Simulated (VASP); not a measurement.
# NbRu (P4/mmm) in VASP: further runs

The runs below take NbRu through single point, with PBEsol.

All numbers are computed with VASP 6.6.1; they aren't measurements. Logs are shortened: lines on timing, memory, paths and dates and some standing lists are left out, and cuts for length are marked.

## Step 1: The cell of the first run

The structure is tetragonal, space group P4/mmm (No. 123). The conventional cell has a = 3.274 Å, b = 3.274 Å, c = 3.012 Å, α = 90.00°, β = 90.00°, γ = 90.00°. Nb (site symmetry 4/mmm) has 8 Ru at 2.76 Å and 6 Nb at 3.01 to 3.27 Å within 3.6 Å. Ru (site symmetry 4/mmm) has 8 Nb at 2.76 Å and 6 Ru at 3.01 to 3.27 Å within 3.6 Å.

## Step 2: Single point, PBEsol

Input file INCAR:

```
  PREC = Accurate
  ENCUT = 520
  EDIFF = 1E-6
  ISMEAR = 0
  SIGMA = 0.15
  LREAL = False
  LASPH = True
  NELM = 60
  ALGO = Fast
  ISIF = 2
  LWAVE = False
  LCHARG = False
  GGA = PS
  NBANDS = 20
```

Input file KPOINTS:

```
Automatic mesh
0
Gamma
  16 16 16
```

Input file POSCAR:

```
NbRu
1.0
    3.2737369731      0.0000000000      0.0000000000
    0.0000000000      3.2737369731      0.0000000000
    0.0000000000      0.0000000000      3.0118380152
Nb Ru
1 1
Direct
    0.0000000000      0.0000000000      0.0000000000
    0.5000000000      0.5000000000      0.5000000000
```

Potentials or basis: VASP PAW PBE potentials, release 64 (Nb_sv, Ru_pv).

On the command line:

```
$ cat potpaw_PBE.64/Nb_sv/POTCAR potpaw_PBE.64/Ru_pv/POTCAR > POTCAR
$ mpirun -np 1 vasp_std > vasp.out
```

OUTCAR:

```text
PREC = Accurate
   ENCUT = 520
   EDIFF = 1E-6
   ISMEAR = 0
   LREAL = False
   LASPH = True
   NELM = 60
   ISIF = 2
   GGA = PS

 ion  position               nearest neighbor table
   1  0.000  0.000  0.000-   2 2.76   2 2.76   2 2.76   2 2.76   2 2.76   2 2.76   2 2.76   2 2.76

   2  0.500  0.500  0.500-   1 2.76   1 2.76   1 2.76   1 2.76   1 2.76   1 2.76   1 2.76   1 2.76

  LATTYP: Found a simple tetragonal cell.
 ALAT       =     3.2737369731
 C/A-ratio  =     0.9200000000

  Lattice vectors:

 A1 = (   3.2737369731,   0.0000000000,   0.0000000000)
 A2 = (   0.0000000000,   3.2737369731,   0.0000000000)
 A3 = (   0.0000000000,   0.0000000000,   3.0118380152)

Analysis of symmetry for initial positions (statically):
=====================================================================
 Subroutine PRICEL returns:
 Original cell was already a primitive cell.

 Routine SETGRP: Setting up the symmetry group for a
 simple tetragonal supercell.

 Subroutine GETGRP returns: Found 16 space group operations
 (whereof 16 operations were pure point group operations)
 out of a pool of 16 trial point group operations.

The static configuration has the point symmetry D_4h.

Analysis of symmetry for dynamics (positions and initial velocities):
=====================================================================
 Subroutine PRICEL returns:
 Original cell was already a primitive cell.

 Routine SETGRP: Setting up the symmetry group for a
 simple tetragonal supercell.

 Subroutine GETGRP returns: Found 16 space group operations
 (whereof 16 operations were pure point group operations)
 out of a pool of 16 trial point group operations.

The dynamic configuration has the point symmetry D_4h.

 Subroutine INISYM returns: Found 16 space group operations
 (whereof 16 operations are pure point group operations),
 and found     1 'primitive' translations

----------------------------------------------------------------------------------------

                                     Primitive cell

  volume of cell :      32.2789

  direct lattice vectors                    reciprocal lattice vectors
     3.273736973  0.000000000  0.000000000     0.305461315  0.000000000  0.000000000
     0.000000000  3.273736973  0.000000000     0.000000000  0.305461315  0.000000000
     0.000000000  0.000000000  3.011838015     0.000000000  0.000000000  0.332023168

  length of vectors
     3.273736973  3.273736973  3.011838015     0.305461315  0.305461315  0.332023168

  position of ions in fractional coordinates (direct lattice)
     0.000000000  0.000000000  0.000000000
     0.500000000  0.500000000  0.500000000

  ion indices of the primitive-cell ions
   primitive index   ion index
                 1           1
                 2           2

----------------------------------------------------------------------------------------

 KPOINTS: Automatic mesh

Automatic generation of k-mesh.
 Grid dimensions read from file:
 generate k-points for:   16   16   16

 Generating k-lattice:

  Cartesian coordinates                     Fractional coordinates (reciprocal lattice)
     0.019091332  0.000000000  0.000000000     0.062500000  0.000000000  0.000000000
     0.000000000  0.019091332  0.000000000     0.000000000  0.062500000  0.000000000
     0.000000000  0.000000000  0.020751448     0.000000000  0.000000000  0.062500000

  Length of vectors
     0.019091332  0.019091332  0.020751448

  Shift w.r.t. Gamma in fractional coordinates (k-lattice)
     0.000000000  0.000000000  0.000000000

 Subroutine IBZKPT returns following result:
 ===========================================

 Found    405 irreducible k-points:

 Following reciprocal coordinates:
            Coordinates               Weight
  0.000000  0.000000  0.000000      1.000000
  0.062500  0.000000  0.000000      4.000000
  0.125000  0.000000  0.000000      4.000000
  0.187500  0.000000  0.000000      4.000000
  0.250000  0.000000  0.000000      4.000000
  0.312500  0.000000  0.000000      4.000000
[... 16 lines left out ...]
  0.437500  0.125000  0.000000      8.000000
  0.500000  0.125000  0.000000      4.000000
 [... further k-points ...]
   k-points           NKPTS =    405   k-points in BZ     NKDIM =    405   number of bands    NBANDS=     20
   number of dos      NEDOS =    301   number of ions     NIONS =      2
   total plane-waves  NPLWV =  13824
   dimension x,y,z NGX =    24 NGY =   24 NGZ =   24
   dimension x,y,z NGXF=    48 NGYF=   48 NGZF=   48
   ions per type =               1   1
   NGX,Y,Z   is equivalent  to a cutoff of  12.19, 12.19, 13.25 a.u.
   NGXF,Y,Z  is equivalent  to a cutoff of  24.38, 24.38, 26.49 a.u.
 SYSTEM =  unknown system
   PREC   = accura    normal or accurate (medium, high low for compatibility)
   ISTART =      0    job   : 0-new  1-cont  2-samecut
   ICHARG =      2    charge: 1-file 2-atom 10-const
   ISPIN  =      1    spin polarized calculation?
   LNONCOLLINEAR =      F non collinear calculations
   LSORBIT =      F    spin-orbit coupling
   LASPH  =      T    aspherical Exc in radial PAW
   ENCUT  =  520.0 eV  38.22 Ry    6.18 a.u.   6.09  6.09  5.60*2*pi/ulx,y,z
   NELM   =     60;   NELMIN=  2; NELMDL= -5     # of ELM steps
   EDIFF  = 0.1E-05   stopping-criterion for ELM
   LREAL  =      F    real-space projection
   EDIFFG = 0.1E-04   stopping-criterion for IOM
   NSW    =      0    number of steps for IOM
   IBRION =     -1    ionic relax: 0-MD 1-quasi-New 2-CG
   NFREE  =      0    steps in history (QN), initial steepest desc. (CG)
   ISIF   =      2    stress and relaxation
   ISYM   =      2    0-nonsym 1-usesym 2-fastsym
   POTIM  = 0.5000    time-step for ionic-motion
   TEBEG  =    0.0;   TEEND  =   0.0 temperature during run
   PSTRESS=    0.0 pullay stress
   NELECT =      27.0000    total number of electrons
   NUPDOWN=      -1.0000    fix difference up-down
   EMIN   =  10.00;   EMAX   =-10.00  energy-range for DOS
   EFERMI =   0.00;   METHOD = LEGACY
   ISMEAR =     0;   SIGMA  =   0.15  broadening in eV -4-tet -1-fermi 0-gaus
   EFERMI_NEDOS =   21; number of points for ismear=-14 and -15
   IALGO  =     68    algorithm
   IMIX   =      4    mixing-type and parameters
     AMIX     =   0.40;   BMIX     =  1.00
     AMIX_MAG =   1.60;   BMIX_MAG =  1.00
  volume/ion in A,a.u.               =      16.14       108.91
  Fermi-wavevector in a.u.,A,eV,Ry     =   1.542492  2.914888 32.372107  2.379283
  Thomas-Fermi vector in A             =   2.648289
   LORBIT       =      0    0 simple, 1 ext, 2 COOP (PROOUT), +10 PAW based schemes
   GGA     = PS    functional components
   LHFCALC =     F    Hartree Fock is set to
   AEXX    =    0.0000 exact exchange contribution
   IVDW    =     0    specifies the selected vdW correction
   LEPSILON=     F    determine dielectric tensor
   LRPA    =     F    only Hartree local field effects (RPA)
 non-spin polarized calculation
 RMM-DIIS sequential band-by-band and
 Gauss-broadening in eV      SIGMA  =   0.15
  energy-cutoff  :      520.00
  volume of cell :       32.28
 maximum number of plane-waves:       888
   NGX = 13   NGY = 13   NGZ = 11

 number of electron      27.0000000 magnetization

 Free energy of the ion-electron system (eV)
  ---------------------------------------------------
  ext. energy  EPLUGINS =         0.00000000
  ---------------------------------------------------
  free energy    TOTEN  =       -21.40667600 eV

  energy without entropy =      -21.37542991  energy(sigma->0) =      -21.39105295

 E-fermi :  12.0353     XC(G=0): -13.2296

 val. band max:       12.0352459033   @ k =   0.5000   0.0625   0.1875
 cond. band min:      12.0355254842   @ k =   0.3125   0.0000   0.2500
 fundamental gap:      0.0002795809
 Fermi energy:        12.0352873125

 k-point     1 :       0.0000    0.0000    0.0000
  band No.  band energies     occupation
      1     -43.3447      2.00000
      2     -30.8312      2.00000
      3     -30.8312      2.00000
      4     -30.7131      2.00000
      5     -19.2762      2.00000
      6     -19.2762      2.00000
[... 12 lines left out ...]
     19      19.7337      0.00000
     20      19.7337      0.00000

 k-point     2 :       0.0625    0.0000    0.0000
  band No.  band energies     occupation
      1     -43.3441      2.00000
      2     -30.8334      2.00000
      3     -30.8307      2.00000
      4     -30.7127      2.00000
      5     -19.2883      2.00000
      6     -19.2764      2.00000
[... 12 lines left out ...]
     19      19.4956      0.00000
     20      20.0834      0.00000

 k-point     3 :       0.1250    0.0000    0.0000
  band No.  band energies     occupation
      1     -43.3423      2.00000
      2     -30.8396      2.00000
      3     -30.8293      2.00000
      4     -30.7117      2.00000
      5     -19.3229      2.00000
      6     -19.2770      2.00000
[... 12 lines left out ...]
     19      18.8666      0.00000
     20      20.9446      0.00000

 k-point     4 :       0.1875    0.0000    0.0000
  band No.  band energies     occupation
      1     -43.3395      2.00000
      2     -30.8490      2.00000
      3     -30.8272      2.00000
      4     -30.7101      2.00000
      5     -19.3741      2.00000
      6     -19.2779      2.00000
[... 12 lines left out ...]
     19      18.0312      0.00000
     20      22.0675      0.00000

 k-point     5 :       0.2500    0.0000    0.0000
  band No.  band energies     occupation
      1     -43.3363      2.00000
      2     -30.8600      2.00000
      3     -30.8247      2.00000
      4     -30.7082      2.00000
      5     -19.4341      2.00000
      6     -19.2790      2.00000
[... 12 lines left out ...]
     19      17.1688      0.00000
     20      23.3236      0.00000
[... 353 lines left out ...]
      6     -19.3163      2.00000
[... 12 lines left out ...]
     19      16.9616      0.00000
     20      23.3089      0.00000

 k-point    22 :       0.3750    0.1250    0.0000
  band No.  band energies     occupation
      1     -43.3269      2.00000
      2     -30.8826      2.00000
      3     -30.8323      2.00000
      4     -30.7036      2.00000
      5     -19.5334      2.00000
      6     -19.3157      2.00000
[... 12 lines left out ...]
     19      16.2686      0.00000
     20      24.2262      0.00000

 k-point    23 :       0.4375    0.1250    0.0000
  band No.  band energies     occupation
      1     -43.3250      2.00000
      2     -30.8891      2.00000
      3     -30.8316      2.00000
      4     -30.7026      2.00000
      5     -19.5648      2.00000
      6     -19.3152      2.00000
[... 12 lines left out ...]
     19      15.8572      0.00000
     20      24.7610      0.00000

 k-point    24 :       0.5000    0.1250    0.0000
  band No.  band energies     occupation
      1     -43.3243      2.00000
      2     -30.8913      2.00000
      3     -30.8314      2.00000
      4     -30.7022      2.00000
      5     -19.5758      2.00000
      6     -19.3151      2.00000
[... 12 lines left out ...]
     19      15.7281      0.00000
     20      25.5119      0.00000

 [... further k-points ...]

------------------------ aborting loop because EDIFF is reached ----------------------------------------

  FORCE on cell =-STRESS in cart. coord.  units (eV):
  Direction    XX          YY          ZZ          XY          YZ          ZX
  --------------------------------------------------------------------------------------
  -------------------------------------------------------------------------------------
  Total       -2.1808182     -2.1808182     -1.6235637      0.0000000      0.0000000      0.0000000
  in kB     -108.2457558   -108.2457558    -80.5862110      0.0000000      0.0000000      0.0000000
  external PRESSURE =     -99.0259075 kB  Pullay stress =       0.0000000 kB

 VOLUME and BASIS-vectors are now :
 -----------------------------------------------------------------------------
  energy-cutoff  :      520.00
  volume of cell :       32.28
      direct lattice vectors                 reciprocal lattice vectors
     3.273736973  0.000000000  0.000000000     0.305461315  0.000000000  0.000000000
     0.000000000  3.273736973  0.000000000     0.000000000  0.305461315  0.000000000
     0.000000000  0.000000000  3.011838015     0.000000000  0.000000000  0.332023168

 POSITION                                       TOTAL-FORCE (eV/Angst)
 -----------------------------------------------------------------------------------
      0.00000      0.00000      0.00000         0.000000      0.000000      0.000000
      1.63687      1.63687      1.50592         0.000000      0.000000      0.000000
 -----------------------------------------------------------------------------------
    total drift:                                0.000000     -0.000000     -0.000000

  FREE ENERGIE OF THE ION-ELECTRON SYSTEM (eV)
  ---------------------------------------------------
  free  energy   TOTEN  =       -21.4066759986 eV

  energy  without entropy=      -21.3754299113  energy(sigma->0) =      -21.39105295
```

Run time: 6 min. Hardware: 1 thread of Intel Xeon 8259CL, shared host; peak memory 0.35 GiB.

What came out:

```
Free energy            : -21.4067 eV
Pressure               : -9.9 GPa
Band gap on the k mesh : zero (an odd number of electrons rules out a gap without spin polarisation)
```

Stress tensor (GPa, compression positive):
```
-10.82   0.00   0.00
  0.00 -10.82   0.00
  0.00   0.00  -8.06
```

Caveat: the cell stands under tension; the PAW data sets were made with another functional, which shifts forces and pressure a little.

## Step 3: Single point, PBEsol

Input file INCAR:

```
ALGO = Fast
EDIFF = 1E-6
ENCUT = 520
GGA = PS
ISIF = 2
ISMEAR = 0
LASPH = T
LCHARG = T
LELF = T
LREAL = F
LVHAR = T
LWAVE = F
NBANDS = 20
NELM = 100
PREC = Accurate
SIGMA = 0.15
```

Input file KPOINTS:

```
k-points
0
Gamma
  16 16 16
```

Input file POSCAR:

```
NbRu
1.0
    3.0844341108      0.0000000000      0.0000000000
    0.0000000000      3.0844341108      0.0000000000
    0.0000000000      0.0000000000      3.3928775219
Nb Ru
1 1
Direct
    0.0000000000      0.0000000000      0.0000000000
    0.5000000000      0.5000000000      0.5000000000
```

Potentials or basis: VASP PAW PBE potentials, release 64 (Nb_sv, Ru_pv).

On the command line:

```
$ cat potpaw_PBE.64/Nb_sv/POTCAR potpaw_PBE.64/Ru_pv/POTCAR > POTCAR
$ mpirun -np 1 vasp_std > vasp.out
```

It took 7.6 min on 1 thread of Intel Xeon 8259CL, shared host; peak memory 0.37 GiB.

It converged, with:

| Quantity | Value |
| --- | --- |
| Free energy | -21.4428 eV |
| Pressure | -10.1 GPa |
| Band gap on the k mesh | zero (an odd number of electrons rules out a gap without spin polarisation) |

Stress tensor (GPa, compression positive):
```
-10.68   0.00   0.00
  0.00 -10.68   0.00
  0.00   0.00  -8.85
```

Levels at points of the mesh, in eV from the Fermi level:
```
           k point  band 11  band 12  band 13  band 14  band 15  band 16
(0.00, 0.00, 0.00)    -2.24    -2.24    -1.48     0.35     1.47     3.48
(0.50, 0.00, 0.00)    -2.34    -2.01    -1.83    -1.10    -0.75     0.15
(0.50, 0.50, 0.00)    -4.27     0.28     0.96     1.70     1.70     2.39
(0.00, 0.00, 0.50)    -2.41    -1.67    -1.67    -0.77     0.25     0.41
(0.50, 0.00, 0.50)    -3.31    -0.70     0.49     0.86     0.96     1.09
(0.50, 0.50, 0.50)    -3.05    -2.50    -2.50    -0.25     0.32     3.04
```

Caveat: the cell stands under tension; the PAW data sets were made with another functional, which shifts forces and pressure a little.
